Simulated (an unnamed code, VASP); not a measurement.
# KF in two plane-wave programs

Wanted: the spread between two codes on one cell, functional and k mesh. The cell is taken from a series of runs on this material, whose earlier steps may have relaxed, scaled, displaced or heated it; both programs get it as it stands.

Main program and level: unnamed code; plane waves, with VASP 6.6.1 beside it; LDA.

## 1. The structure

Symmetry: Pm-3m, No. 221, cubic system. Conventional cell: a = 3.259 Å, b = 3.259 Å, c = 3.259 Å, α = 90.00°, β = 90.00°, γ = 90.00°. Nearest to K lie 8 F at 2.82 Å. Nearest to F lie 8 K at 2.82 Å. Farther neighbours and most contacts between anions are not listed.

As a file:

```cif
data_structure
_symmetry_space_group_name_H-M 'Pm-3m'
_symmetry_Int_Tables_number 221
_cell_length_a 3.2590
_cell_length_b 3.2590
_cell_length_c 3.2590
_cell_angle_alpha 90.000
_cell_angle_beta 90.000
_cell_angle_gamma 90.000
_cell_volume 34.61
loop_
_atom_site_label
_atom_site_type_symbol
_atom_site_symmetry_multiplicity
_atom_site_Wyckoff_symbol
_atom_site_fract_x
_atom_site_fract_y
_atom_site_fract_z
_atom_site_occupancy
K1 K 1 a 0.00000 0.00000 0.00000 1
F1 F 1 b 0.50000 0.50000 0.50000 1
```

## 2. VASP: dielectric response, LDA

The response to a field tests empty states and converges slowly with the mesh.

Lines of VASP's logs that name or quote its potential files are left out.

INCAR reads:

```
SYSTEM = KF
PREC = Accurate
ENCUT = 520
EDIFF = 1E-08
NELM = 120
ISMEAR = 0
SIGMA = 0.01
LREAL = .FALSE.
ALGO = Normal
GGA = PW92
NBANDS = 14
LORBIT = 11
LWAVE = .FALSE.
LCHARG = .FALSE.
ISIF = 2
LEPSILON = .TRUE.
LASPH = .TRUE.
GGA_COMPAT = .FALSE.
```

POSCAR reads:

```
KF
1.0
    3.2589550000      0.0000000000      0.0000000000
    0.0000000000      3.2589550000      0.0000000000
    0.0000000000      0.0000000000      3.2589550000
K F
1 1
Direct
    0.0000000000      0.0000000000      0.0000000000
    0.5000000000      0.5000000000      0.5000000000
```

KPOINTS reads:

```
Automatic mesh
0
Gamma
6 6 6
0 0 0
```

The projector-augmented-wave data sets are K_sv and F (LDA family, release 64).

On the command line:

```console
> mpirun -np 1 vasp_std
```

Numbers of over 12 decimals in the logs are rounded to 6 here.

The program printed:

```text
[banner, memory and clock lines left out]
running    1 mpi-ranks, on    1 nodes
 distrk:  each k-point on    1 cores,    1 groups
 distr:  one band on    1 cores,    1 groups

 POSCAR found type information on POSCAR K F
 POSCAR found :  2 types and       2 ions
|                                                                             |
|               ----> ADVICE to this user running VASP <----                  |
|                                                                             |
|     You enforced a specific xc type in the INCAR file but a different       |
|     [... a line on the potential file left out ...]
|     I HOPE YOU KNOW WHAT YOU ARE DOING!                                     |
|                                                                             |

 LDA part: xc-table for (Slater(with rela. corr.)+PW92), standard interpolation
 POSCAR, INCAR and KPOINTS ok, starting setup
 FFT: planning ... GRIDC
 FFT: planning ... GRID_SOFT
 FFT: planning ... GRID
 WAVECAR not read
 entering main loop
       N       E                     dE             d eps       ncg     rms          rms(c)
DAV:   1     0.116577109438E+03    0.11658E+03   -0.85169E+03   560   0.113E+03
DAV:   2    -0.573268363333E+01   -0.12231E+03   -0.10834E+03   734   0.310E+02
DAV:   3    -0.991941046961E+01   -0.41867E+01   -0.41699E+01   658   0.530E+01
DAV:   4    -0.100261226293E+02   -0.10671E+00   -0.10666E+00   764   0.788E+00
DAV:   5    -0.100281330414E+02   -0.20104E-02   -0.20104E-02   694   0.985E-01    0.572E+00
DAV:   6    -0.896974001430E+01    0.10584E+01   -0.28292E+00   614   0.142E+01    0.376E+00
DAV:   7    -0.890640122936E+01    0.63339E-01   -0.93984E-02   688   0.244E+00    0.217E+00
DAV:   8    -0.886768083236E+01    0.38720E-01   -0.49626E-02   644   0.228E+00    0.251E-01
DAV:   9    -0.886781665559E+01   -0.13582E-03   -0.32046E-03   650   0.554E-01    0.964E-02
DAV:  10    -0.886780664345E+01    0.10012E-04   -0.29889E-04   752   0.172E-01    0.555E-02
DAV:  11    -0.886782420935E+01   -0.17566E-04   -0.42028E-05   718   0.739E-02    0.275E-02
DAV:  12    -0.886781303975E+01    0.11170E-04   -0.23962E-05   628   0.538E-02    0.239E-03
DAV:  13    -0.886781318069E+01   -0.14094E-06   -0.12837E-06   678   0.972E-03    0.243E-03
DAV:  14    -0.886781312697E+01    0.53720E-07   -0.25080E-07   674   0.452E-03    0.394E-04
DAV:  15    -0.886781312514E+01    0.18363E-08   -0.88918E-09   370   0.838E-04
   1 F= -.88678131E+01 E0= -.88678131E+01  d E =-.564516E-36
 Linear response reoptimize wavefunctions to high precision
DAV:   1    -0.886781312531E+01   -0.17030E-09   -0.12126E-09   468   0.264E-04
DAV:   2    -0.886781312530E+01    0.72760E-11   -0.11074E-10   280   0.693E-05
 Linear response G [H, r] |phi>, progress :
  Direction:   1
       N       E                     dE             d eps       ncg     rms
RMM:   1    -0.474218927527E+02   -0.47422E+02    0.35675E+02  1000   0.974E+01
RMM:   2    -0.479561914778E+02   -0.53430E+00   -0.40978E+00   962   0.175E+01
RMM:   3    -0.482226623865E+02   -0.26647E+00   -0.84917E-01  1099   0.440E+00
RMM:   4    -0.482648308883E+02   -0.42169E-01   -0.15789E-01  1136   0.139E+00
RMM:   5    -0.482734828933E+02   -0.86520E-02   -0.36106E-02  1152   0.632E-01
RMM:   6    -0.482754156180E+02   -0.19327E-02   -0.10009E-02  1090   0.297E-01
RMM:   7    -0.482759570560E+02   -0.54144E-03   -0.32797E-03  1029   0.152E-01
RMM:   8    -0.482760997386E+02   -0.14268E-03   -0.60569E-04   978   0.761E-02
RMM:   9    -0.482761311404E+02   -0.31402E-04   -0.32495E-04   960   0.390E-02
RMM:  10    -0.482761395293E+02   -0.83890E-05    0.14648E-04   914   0.200E-02
RMM:  11    -0.482761411948E+02   -0.16654E-05   -0.20065E-04   868   0.115E-02
RMM:  12    -0.482761415413E+02   -0.34650E-06    0.10951E-04   803   0.608E-03
RMM:  13    -0.482761417732E+02   -0.23197E-06   -0.14914E-05   742   0.326E-03
RMM:  14    -0.482761418017E+02   -0.28441E-07   -0.51705E-06   711   0.195E-03
[...]
RMM:  18    -0.482761418072E+02    0.44213E-08   -0.23077E-06   453   0.274E-04
RMM:  19    -0.482761418065E+02    0.67131E-09    0.26206E-06   406   0.189E-04
RMM:  20    -0.482761418054E+02    0.11137E-08    0.29294E-06   378   0.135E-04
RMM:  21    -0.482761418047E+02    0.68116E-09    0.10652E-06   354   0.995E-05
RMM:  22    -0.482761418044E+02    0.33145E-09    0.11854E-06   340   0.767E-05
RMM:  23    -0.482761418042E+02    0.22980E-09    0.26685E-07   335   0.621E-05
RMM:  24    -0.482761418039E+02    0.22086E-09    0.56514E-07   319   0.523E-05
RMM:  25    -0.482761418039E+02    0.81329E-10    0.25161E-07   296   0.459E-05
[...]
RMM:  11    -0.558027797890E+02   -0.19236E-05    0.87861E-06   798   0.104E-02
RMM:  12    -0.558027803120E+02   -0.52301E-06   -0.91498E-05   786   0.574E-03
RMM:  13    -0.558027803314E+02   -0.19424E-07    0.41326E-05   711   0.323E-03
RMM:  14    -0.558027802734E+02    0.58054E-07   -0.27706E-04   653   0.177E-03
RMM:  15    -0.558027802125E+02    0.60884E-07    0.40117E-04   590   0.105E-03
RMM:  16    -0.558027801936E+02    0.18898E-07   -0.34108E-04   508   0.632E-04
RMM:  17    -0.558027801027E+02    0.90898E-07    0.32008E-05   453   0.393E-04
RMM:  18    -0.558027801288E+02   -0.26089E-07   -0.73124E-05   401   0.248E-04
[...]
change of polarisation eV/A/(eV/A) component  2 :    -0.024     0.243     0.025
 dielectric tensor                  component  2 :    -0.125     2.269     0.130
 Linear response to external field (no local field effect), progress :
  Direction:   3
       N       E                     dE             d eps       ncg     rms          rms(c)
RMM:   1    -0.151590739907E+00   -0.15159E+00   -0.30337E-01  1162   0.284E+00
RMM:   2    -0.154507854929E+00   -0.29171E-02   -0.17190E-02   996   0.619E-01
RMM:   3    -0.156189849757E+00   -0.16820E-02   -0.30227E-03  1067   0.200E-01
RMM:   4    -0.156451081363E+00   -0.26123E-03   -0.37072E-04  1117   0.683E-02
RMM:   5    -0.156486631236E+00   -0.35550E-04   -0.74451E-05  1017   0.282E-02
RMM:   6    -0.156493053934E+00   -0.64227E-05   -0.14956E-05   929   0.116E-02
RMM:   7    -0.156494012433E+00   -0.95850E-06   -0.20095E-06   856   0.468E-03
RMM:   8    -0.156494187674E+00   -0.17524E-06   -0.22355E-06   809   0.216E-03
RMM:   9    -0.156494230292E+00   -0.42618E-07    0.68657E-07   773   0.104E-03
RMM:  10    -0.156494239167E+00   -0.88750E-08   -0.43007E-07   755   0.484E-04
RMM:  11    -0.156494240857E+00   -0.16899E-08    0.27097E-07   688   0.218E-04
RMM:  12    -0.156494241442E+00   -0.58501E-09    0.14324E-07   629   0.113E-04
RMM:  13    -0.156494240985E+00    0.45663E-09   -0.98440E-08   506   0.648E-05
 change of polarisation eV/A/(eV/A) component  3 :     0.000     0.025     0.313
 dielectric tensor                  component  3 :     0.001     0.130     2.636
 Linear response to external field, progress :
  Direction:   1
       N       E                     dE             d eps       ncg     rms          rms(c)
RMM:   1    -0.120511522536E+00   -0.12051E+00   -0.21314E-01  2355   0.271E+00
RMM:   2    -0.123460553480E+00   -0.29490E-02   -0.15155E-02  1997   0.608E-01    0.663E-01
RMM:   3    -0.115464054026E+00    0.79965E-02   -0.11294E-02  1920   0.685E-01    0.321E-01
RMM:   4    -0.117636361742E+00   -0.21723E-02   -0.42977E-03  1982   0.469E-01    0.110E-01
RMM:   5    -0.120315631271E+00   -0.26793E-02   -0.95614E-04  2119   0.184E-01    0.200E-02
RMM:   6    -0.120461099335E+00   -0.14547E-03   -0.15451E-04  2252   0.581E-02    0.169E-02
RMM:   7    -0.120690331400E+00   -0.22923E-03   -0.33121E-05  2134   0.264E-02    0.396E-03
RMM:   8    -0.120630846799E+00    0.59485E-04   -0.69211E-06  2192   0.129E-02    0.775E-04
RMM:   9    -0.120633094794E+00   -0.22480E-05   -0.35851E-06  2340   0.525E-03    0.748E-04
RMM:  10    -0.120634555852E+00   -0.14611E-05   -0.87979E-07  2252   0.230E-03    0.192E-04
RMM:  11    -0.120634377467E+00    0.17839E-06    0.11339E-06  2160   0.108E-03    0.115E-04
RMM:  12    -0.120634418016E+00   -0.40549E-07   -0.12231E-06  1714   0.482E-04    0.109E-04
RMM:  13    -0.120634758962E+00   -0.34095E-06   -0.75585E-08  1872   0.258E-04    0.519E-05
RMM:  14    -0.120634610755E+00    0.14821E-06   -0.98759E-08  1322   0.120E-04    0.168E-05
RMM:  15    -0.120634626188E+00   -0.15433E-07   -0.83519E-08  1092   0.669E-05    0.250E-06
 change of polarisation eV/A/(eV/A) component  1 :     0.225    -0.011     0.011
 dielectric tensor                  component  1 :     2.175    -0.055     0.057
 Linear response to external field, progress :
  Direction:   2
       N       E                     dE             d eps       ncg     rms          rms(c)
RMM:   1    -0.120519454017E+00   -0.12052E+00   -0.21322E-01  2356   0.271E+00
RMM:   2    -0.123454736842E+00   -0.29353E-02   -0.15152E-02  2003   0.607E-01    0.663E-01
RMM:   3    -0.115462331153E+00    0.79924E-02   -0.11301E-02  1917   0.685E-01    0.321E-01
RMM:   4    -0.117635788404E+00   -0.21735E-02   -0.42995E-03  1985   0.469E-01    0.110E-01
RMM:   5    -0.120315999408E+00   -0.26802E-02   -0.96212E-04  2124   0.184E-01    0.201E-02
RMM:   6    -0.120460915190E+00   -0.14492E-03   -0.15074E-04  2250   0.577E-02    0.169E-02
RMM:   7    -0.120688272030E+00   -0.22736E-03   -0.32862E-05  2133   0.264E-02    0.389E-03
RMM:   8    -0.120630322346E+00    0.57950E-04   -0.69808E-06  2194   0.130E-02    0.836E-04
RMM:   9    -0.120632940149E+00   -0.26178E-05   -0.37407E-06  2346   0.532E-03    0.786E-04
RMM:  10    -0.120634555840E+00   -0.16157E-05   -0.97453E-07  2246   0.230E-03    0.214E-04
RMM:  11    -0.120634440962E+00    0.11488E-06    0.61672E-07  2185   0.106E-03    0.798E-05
RMM:  12    -0.120634387287E+00    0.53675E-07   -0.82887E-07  1620   0.467E-04    0.119E-04
RMM:  13    -0.120634647104E+00   -0.25982E-06    0.13792E-06  1773   0.246E-04    0.129E-05
RMM:  14    -0.120634616438E+00    0.30666E-07   -0.21520E-07  1365   0.119E-04    0.262E-06
 change of polarisation eV/A/(eV/A) component  2 :    -0.011     0.225     0.011
 dielectric tensor                  component  2 :    -0.055     2.175     0.057
 Linear response to external field, progress :
  Direction:   3
       N       E                     dE             d eps       ncg     rms          rms(c)
RMM:   1    -0.120497148976E+00   -0.12050E+00   -0.21300E-01  2356   0.271E+00
RMM:   2    -0.123467506132E+00   -0.29704E-02   -0.15148E-02  1999   0.607E-01    0.663E-01
RMM:   3    -0.115465139783E+00    0.80024E-02   -0.11274E-02  1918   0.685E-01    0.321E-01
RMM:   4    -0.117635258003E+00   -0.21701E-02   -0.42844E-03  1982   0.469E-01    0.110E-01
RMM:   5    -0.120316028815E+00   -0.26808E-02   -0.96642E-04  2117   0.185E-01    0.201E-02
RMM:   6    -0.120460323223E+00   -0.14429E-03   -0.15423E-04  2248   0.581E-02    0.170E-02
RMM:   7    -0.120689382870E+00   -0.22906E-03   -0.34146E-05  2132   0.266E-02    0.396E-03
RMM:   8    -0.120630776008E+00    0.58607E-04   -0.64894E-06  2185   0.130E-02    0.763E-04
RMM:   9    -0.120633035400E+00   -0.22594E-05   -0.14480E-06  2339   0.532E-03    0.753E-04
RMM:  10    -0.120634609107E+00   -0.15737E-05   -0.25022E-06  2250   0.235E-03    0.213E-04
RMM:  11    -0.120634384682E+00    0.22443E-06   -0.22105E-06  2163   0.107E-03    0.913E-05
RMM:  12    -0.120634399548E+00   -0.14866E-07   -0.35436E-07  1680   0.481E-04    0.110E-04
RMM:  13    -0.120634758291E+00   -0.35874E-06    0.80604E-07  1839   0.261E-04    0.509E-05
RMM:  14    -0.120634613963E+00    0.14433E-06   -0.14559E-07  1308   0.126E-04    0.116E-05
RMM:  15    -0.120634626134E+00   -0.12171E-07   -0.16398E-08  1083   0.727E-05    0.259E-06
 change of polarisation eV/A/(eV/A) component  3 :     0.000    -0.000     0.225
 dielectric tensor                  component  3 :     0.002    -0.001     2.175
 Born effective charges drift removed
```

OUTCAR, selected parts (step 2):

```text
ion  position               nearest neighbor table
   1  0.000  0.000  0.000-   2 2.82   2 2.82   2 2.82   2 2.82   2 2.82   2 2.82   2 2.82   2 2.82

  LATTYP: Found a simple cubic cell.
 ALAT       =     3.2589550000

 Subroutine GETGRP returns: Found 48 space group operations
 (whereof 48 operations were pure point group operations)

The static configuration has the point symmetry O_h .

 Found     20 irreducible k-points:

   k-points           NKPTS =     20   k-points in BZ     NKDIM =     20   number of bands    NBANDS=     14

   dimension x,y,z NGX =    24 NGY =   24 NGZ =   24
   dimension x,y,z NGXF=    48 NGYF=   48 NGZF=   48

   ENCUT  =  520.0 eV  38.22 Ry    6.18 a.u.   6.06  6.06  6.06*2*pi/ulx,y,z

   NELECT =      16.0000    total number of electrons

 k-points in reciprocal lattice and weights: Automatic mesh
   0.00000000  0.00000000  0.00000000       0.005
   0.16666667  0.00000000  0.00000000       0.028
   0.33333333  0.00000000  0.00000000       0.028
   0.50000000  0.00000000  0.00000000       0.014
   0.16666667  0.16666667  0.00000000       0.056
   0.33333333  0.16666667  0.00000000       0.111
   0.50000000  0.16666667  0.00000000       0.056
   0.33333333  0.33333333  0.00000000       0.056
   0.50000000  0.33333333  0.00000000       0.056
[...]
0.50000000  0.50000000  0.33333333       0.028
   0.50000000  0.50000000  0.50000000       0.005

 average (electrostatic) potential at core
       1 -35.7525       2 -77.4000

  Total       -1.2279431     -1.2279431     -1.2279431     -0.0000000     -0.0000000      0.0000000
  in kB      -56.8399552    -56.8399552    -56.8399552     -0.0000000     -0.0000000      0.0000000
  external PRESSURE =     -56.8399552 kB  Pullay stress =       0.0000000 kB

  energy-cutoff  :      520.00
  volume of cell :       34.61
      direct lattice vectors                 reciprocal lattice vectors
     3.258955000  0.000000000  0.000000000     0.306846827  0.000000000  0.000000000
     0.000000000  3.258955000  0.000000000     0.000000000  0.306846827  0.000000000
     0.000000000  0.000000000  3.258955000     0.000000000  0.000000000  0.306846827

 POSITION                                       TOTAL-FORCE (eV/Angst)
 -----------------------------------------------------------------------------------
      0.00000      0.00000      0.00000         0.000000      0.000000      0.000000
      1.62948      1.62948      1.62948         0.000000      0.000000      0.000000
 -----------------------------------------------------------------------------------
    total drift:                                0.000000      0.000000     -0.000000

 MACROSCOPIC STATIC DIELECTRIC TENSOR (including local field effects in DFT)
 ------------------------------------------------------
           2.174860     0.000000     0.000000
           0.000000     2.174860     0.000000
           0.000000     0.000000     2.174860
 ------------------------------------------------------

 PIEZOELECTRIC TENSOR (including local field effects)  for field in x, y, z        (C/m^2)
          XX          YY          ZZ          XY          YZ          ZX
  --------------------------------------------------------------------------------
  x     0.00000     0.00000     0.00000     0.00000     0.00000     0.00000
  y     0.00000     0.00000     0.00000     0.00000     0.00000     0.00000
  z     0.00000     0.00000     0.00000     0.00000     0.00000     0.00000

 BORN EFFECTIVE CHARGES (including local field effects) (in |e|, cummulative output)
 ---------------------------------------------------------------------------------
 ion    1
    1     1.17066    -0.00000     0.00000
    2     0.00000     1.17066     0.00000
    3    -0.00000     0.00000     1.17066
 ion    2
    1    -1.17066     0.00000    -0.00000
    2     0.00000    -1.17066    -0.00000
    3     0.00000    -0.00000    -1.17066
```

[end of part 1 of 2]

[Lines on the potential files, build, host, timing and source positions are cut from VASP's logs without a mark.]

[Logs are printed without paths, hosts, clocks, repeated set-up lines and the standing remarks that a program may print on its own settings, such as how far it seeks lower states.]

[Hosts, paths, dates, database ids (printed as entryN), source tags and the programs' standing remarks are cut or masked in the printed files.]

[VASP runs that did not converge can be left out without a line of their own.]
